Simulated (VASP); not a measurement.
# YIn (Pm-3m) in VASP: further runs

YIn is run at these levels: PBEsol; tasks: single point, relaxation of cell and atoms.

All numbers are computed with VASP 6.6.1; they aren't measurements. Logs are shortened: lines on timing, memory, paths and dates and some standing lists are left out, and cuts for length are marked.

**1. The cell of the first run**

The structure is cubic, space group Pm-3m (No. 221). The conventional cell has a = 3.706 Å, b = 3.706 Å, c = 3.706 Å, α = 90.00°, β = 90.00°, γ = 90.00°. Within 4.2 Å of Y (site symmetry m-3m) lie 8 In at 3.21 Å and 6 Y at 3.71 Å. In (site symmetry m-3m) has 8 Y at 3.21 Å and 6 In at 3.71 Å within 4.2 Å.

**2. Single point, PBEsol**

Input file INCAR:

```
SYSTEM = YIn
ALGO     = Normal         ! electronic algorithm
EDIFF    = 1E-6           ! SCF threshold, eV
ENCUT    = 520            ! plane-wave cutoff, eV
GGA      = PS             ! functional
ISIF     = 2              ! what is computed and relaxed
ISMEAR   = -1             ! smearing method
LASPH    = .True.         ! aspherical terms in the spheres
LCHARG   = .True.         ! write CHGCAR
LELF     = .True.         ! ELF
LREAL    = .False.        ! projectors in reciprocal space
LVHAR    = .True.       
LWAVE    = .False.        ! write WAVECAR
NBANDS   = 19             ! bands
NELM     = 60             ! most SCF steps
PREC     = Accurate       ! precision mode
SIGMA    = 0.05           ! smearing width, eV
```

Input file KPOINTS:

```
k-points
0
Gamma
  10 10 10
  0 0 0
```

Input file POSCAR:

```
YIn
1.0
    3.7057161749      0.0000000000      0.0000000000
    0.0000000000      3.7057161749      0.0000000000
    0.0000000000      0.0000000000      3.7057161749
Y In
1 1
Direct
    0.5000000000      0.5000000000      0.5000000000
    0.0000000000      0.0000000000      0.0000000000
```

Potentials or basis: VASP PAW PBE potentials, release 64 (Y_sv, In_d).

Command:

```console
cat potpaw_PBE.64/Y_sv/POTCAR potpaw_PBE.64/In_d/POTCAR > POTCAR
mpirun -np 1 vasp_std > vasp.out
```

OUTCAR:

```text
SYSTEM = YIn
   EDIFF = 1E-6
   ENCUT = 520
   GGA = PS
   ISIF = 2
   ISMEAR = -1
   LASPH = .True.
   LREAL = .False.
   NELM = 60
   PREC = Accurate

 ion  position               nearest neighbor table
   1  0.500  0.500  0.500-   2 3.21   2 3.21   2 3.21   2 3.21   2 3.21   2 3.21   2 3.21   2 3.21

   2  0.000  0.000  0.000-   1 3.21   1 3.21   1 3.21   1 3.21   1 3.21   1 3.21   1 3.21   1 3.21

  LATTYP: Found a simple cubic cell.
 ALAT       =     3.7057161749

  Lattice vectors:

 A1 = (   3.7057161749,   0.0000000000,   0.0000000000)
 A2 = (   0.0000000000,   3.7057161749,   0.0000000000)
 A3 = (   0.0000000000,   0.0000000000,   3.7057161749)

Analysis of symmetry for initial positions (statically):
=====================================================================
 Subroutine PRICEL returns:
 Original cell was already a primitive cell.

 Routine SETGRP: Setting up the symmetry group for a
 simple cubic supercell.

 Subroutine GETGRP returns: Found 48 space group operations
 (whereof 48 operations were pure point group operations)
 out of a pool of 48 trial point group operations.

The static configuration has the point symmetry O_h .

Analysis of symmetry for dynamics (positions and initial velocities):
=====================================================================
 Subroutine PRICEL returns:
 Original cell was already a primitive cell.

 Routine SETGRP: Setting up the symmetry group for a
 simple cubic supercell.

 Subroutine GETGRP returns: Found 48 space group operations
 (whereof 48 operations were pure point group operations)
 out of a pool of 48 trial point group operations.

The dynamic configuration has the point symmetry O_h .

 Subroutine INISYM returns: Found 48 space group operations
 (whereof 48 operations are pure point group operations),
 and found     1 'primitive' translations

----------------------------------------------------------------------------------------

                                     Primitive cell

  volume of cell :      50.8881

  direct lattice vectors                    reciprocal lattice vectors
     3.705716175  0.000000000  0.000000000     0.269853371  0.000000000  0.000000000
     0.000000000  3.705716175  0.000000000     0.000000000  0.269853371  0.000000000
[... 79 lines left out ...]
   ISPIN  =      1    spin polarized calculation?
   LNONCOLLINEAR =      F non collinear calculations
   LSORBIT =      F    spin-orbit coupling
   LASPH  =      T    aspherical Exc in radial PAW
   ENCUT  =  520.0 eV  38.22 Ry    6.18 a.u.   6.89  6.89  6.89*2*pi/ulx,y,z
   NELM   =     60;   NELMIN=  2; NELMDL= -5     # of ELM steps
   EDIFF  = 0.1E-05   stopping-criterion for ELM
   LREAL  =      F    real-space projection
   EDIFFG = 0.1E-04   stopping-criterion for IOM
   NSW    =      0    number of steps for IOM
   IBRION =     -1    ionic relax: 0-MD 1-quasi-New 2-CG
   NFREE  =      0    steps in history (QN), initial steepest desc. (CG)
   ISIF   =      2    stress and relaxation
   ISYM   =      2    0-nonsym 1-usesym 2-fastsym
   POTIM  = 0.5000    time-step for ionic-motion
   TEBEG  =    0.0;   TEEND  =   0.0 temperature during run
   PSTRESS=    0.0 pullay stress
   NELECT =      24.0000    total number of electrons
   NUPDOWN=      -1.0000    fix difference up-down
   EMIN   =  10.00;   EMAX   =-10.00  energy-range for DOS
   EFERMI =   0.00;   METHOD = LEGACY
   ISMEAR =    -1;   SIGMA  =   0.05  broadening in eV -4-tet -1-fermi 0-gaus
   EFERMI_NEDOS =   21; number of points for ismear=-14 and -15
   IALGO  =     38    algorithm
   IMIX   =      4    mixing-type and parameters
     AMIX     =   0.40;   BMIX     =  1.00
     AMIX_MAG =   1.60;   BMIX_MAG =  1.00
  volume/ion in A,a.u.               =      25.44       171.71
  Fermi-wavevector in a.u.,A,eV,Ry     =   1.274304  2.408086 22.093834  1.623851
  Thomas-Fermi vector in A             =   2.407080
   LORBIT       =      0    0 simple, 1 ext, 2 COOP (PROOUT), +10 PAW based schemes
   GGA     = PS    functional components
   LHFCALC =     F    Hartree Fock is set to
   AEXX    =    0.0000 exact exchange contribution
   IVDW    =     0    specifies the selected vdW correction
   LEPSILON=     F    determine dielectric tensor
   LRPA    =     F    only Hartree local field effects (RPA)
 non-spin polarized calculation
  energy-cutoff  :      520.00
  volume of cell :       50.89
 maximum number of plane-waves:      1406
 NGX is ok and might be reduce to    28
   NGX = 13   NGY = 13   NGZ = 13

 number of electron      24.0000019 magnetization

 Free energy of the ion-electron system (eV)
  ---------------------------------------------------
  ext. energy  EPLUGINS =         0.00000000
  ---------------------------------------------------
  free energy    TOTEN  =       -10.92653068 eV

  energy without entropy =      -10.91905233  energy(sigma->0) =      -10.92279150

 E-fermi :   6.2245     XC(G=0): -10.5803

 val. band max:        6.1947956782   @ k =   0.4000   0.1000   0.1000
 cond. band min:       6.2265994850   @ k =   0.3000   0.3000   0.3000
 fundamental gap:      0.0318038067
 Fermi energy:         6.2245371985

 k-point     1 :       0.0000    0.0000    0.0000
  band No.  band energies     occupation
      1     -36.5503      2.00000
      2     -16.4921      2.00000
      3     -16.4921      2.00000
      4     -16.4921      2.00000
      5      -8.2041      2.00000
      6      -8.2041      2.00000
[... 505 lines left out ...]
      6      -8.1269      2.00000
[... 11 lines left out ...]
     18      12.6974      0.00000
     19      14.3655      0.00000

 [... further k-points ...]

------------------------ aborting loop because EDIFF is reached ----------------------------------------

  FORCE on cell =-STRESS in cart. coord.  units (eV):
  Direction    XX          YY          ZZ          XY          YZ          ZX
  --------------------------------------------------------------------------------------
  -------------------------------------------------------------------------------------
  Total       -0.0168305     -0.0168305     -0.0168305     -0.0000000     -0.0000000      0.0000000
  in kB       -0.5298962     -0.5298962     -0.5298962     -0.0000000     -0.0000000      0.0000000
  external PRESSURE =      -0.5298962 kB  Pullay stress =       0.0000000 kB

 VOLUME and BASIS-vectors are now :
 -----------------------------------------------------------------------------
  energy-cutoff  :      520.00
  volume of cell :       50.89
      direct lattice vectors                 reciprocal lattice vectors
     3.705716175  0.000000000  0.000000000     0.269853371  0.000000000  0.000000000
     0.000000000  3.705716175  0.000000000     0.000000000  0.269853371  0.000000000
     0.000000000  0.000000000  3.705716175     0.000000000  0.000000000  0.269853371

 POSITION                                       TOTAL-FORCE (eV/Angst)
 -----------------------------------------------------------------------------------
      1.85286      1.85286      1.85286         0.000000      0.000000      0.000000
      0.00000      0.00000      0.00000         0.000000      0.000000      0.000000
 -----------------------------------------------------------------------------------
    total drift:                                0.000000      0.000000      0.000000

  FREE ENERGIE OF THE ION-ELECTRON SYSTEM (eV)
  ---------------------------------------------------
  free  energy   TOTEN  =       -10.9265306753 eV

  energy  without entropy=      -10.9190523286  energy(sigma->0) =      -10.92279150
```

Wall time 90 s (1 thread of AMD EPYC 7R13, shared host); peak memory 0.18 GiB.

What came out:

- Free energy: -10.9265 eV
- Pressure: -0.1 GPa
- Band gap on the k mesh: zero (bands 12 and 13 overlap by 2.66 eV)

Caveat: the PAW data sets were made with another functional, which shifts forces and pressure a little; spin-orbit coupling is left out, which moves the levels of the heavy elements.

**3. Relaxation of cell and atoms, PBEsol**

This run uses another cell than the first one, of 27.65 Å³/atom.

Input file INCAR:

```
SYSTEM = YIn
PREC = Accurate
ENCUT = 600
EDIFF = 1E-7
ISMEAR = -1
SIGMA = 0.05
LREAL = .False.
LASPH = .True.
NELM = 60
ALGO = Normal
ISIF = 3
LWAVE = .False.
LCHARG = .False.
GGA = PS
IBRION = 2
NSW = 100
EDIFFG = -0.002
```

Input file KPOINTS:

```
Automatic mesh
0
Gamma
  10 10 10
  0 0 0
```

Input file POSCAR:

```
YIn
1.0
    3.8100000000      0.0000000000      0.0000000000
    0.0000000000      3.8100000000      0.0000000000
    0.0000000000      0.0000000000      3.8100000000
Y In
1 1
Direct
    0.5000000000      0.5000000000      0.5000000000
    0.0000000000      0.0000000000      0.0000000000
```

Potentials or basis: VASP PAW PBE potentials, release 64 (Y_sv, In_d).

Command:

```console
cat potpaw_PBE.64/Y_sv/POTCAR potpaw_PBE.64/In_d/POTCAR > POTCAR
mpirun -np 1 vasp_std > vasp.out
```

Run time: 4.6 min. Hardware: 1 thread of AMD EPYC 7R13, shared host; peak memory 0.21 GiB.

Results (log left out):

| Property | Result |
| --- | --- |
| Free energy | -10.9274 eV |
| Relaxed volume | 25.43 Å³/atom |
| Relaxed cell | a = 3.705 Å, b = 3.705 Å, c = 3.705 Å, α = 90.00°, β = 90.00°, γ = 90.00° |
| Space group after relaxing (to 0.1 Å) | Pm-3m (No. 221) |
| Energy gained by relaxing | 33.5 meV/atom |
| Ionic steps | 3 |
| Pressure after relaxing | 0.0 GPa |
| Band gap on the k mesh | zero (bands 12 and 13 overlap by 2.66 eV) |

The path:
| step | energy change (eV) | largest force (eV/Å) | pressure (GPa) | volume (Å³) |
| --- | --- | --- | --- | --- |
| 1 | 0.0000 | 0.0000 | -4.51 | 55.31 |
| 2 | -0.0569 | 0.0000 | 2.16 | 49.31 |
| 3 | -0.0671 | 0.0000 | 0.01 | 50.87 |

Final structure:
```
CELL_PARAMETERS angstrom
3.70526 0.00000 0.00000
0.00000 3.70526 0.00000
0.00000 0.00000 3.70526
ATOMIC_POSITIONS crystal
Y 0.50000 0.50000 0.50000
In 0.00000 0.00000 0.00000
```

Levels at points of the mesh, in eV from the Fermi level:
```
           k point  band 9  band 10  band 11  band 12  band 13  band 14  band 15  band 16
(0.00, 0.00, 0.00)  -14.32    -8.27    -0.39    -0.39     3.07     3.07     3.07     3.60
(0.50, 0.00, 0.00)  -14.27    -5.79    -4.25     0.05     0.62     0.62     3.64     4.76
(0.50, 0.50, 0.00)  -14.19    -5.36    -1.50    -1.50    -0.42     2.21     2.21     4.88
(0.50, 0.50, 0.50)  -14.19    -2.64    -2.64    -2.64    -2.51     3.91     3.91     3.91
```

Caveat: the PAW data sets were made with another functional, which shifts forces and pressure a little; spin-orbit coupling is left out, which moves the levels of the heavy elements.

The gap in the log of VASP goes by the Fermi energy; the results here count the filled bands.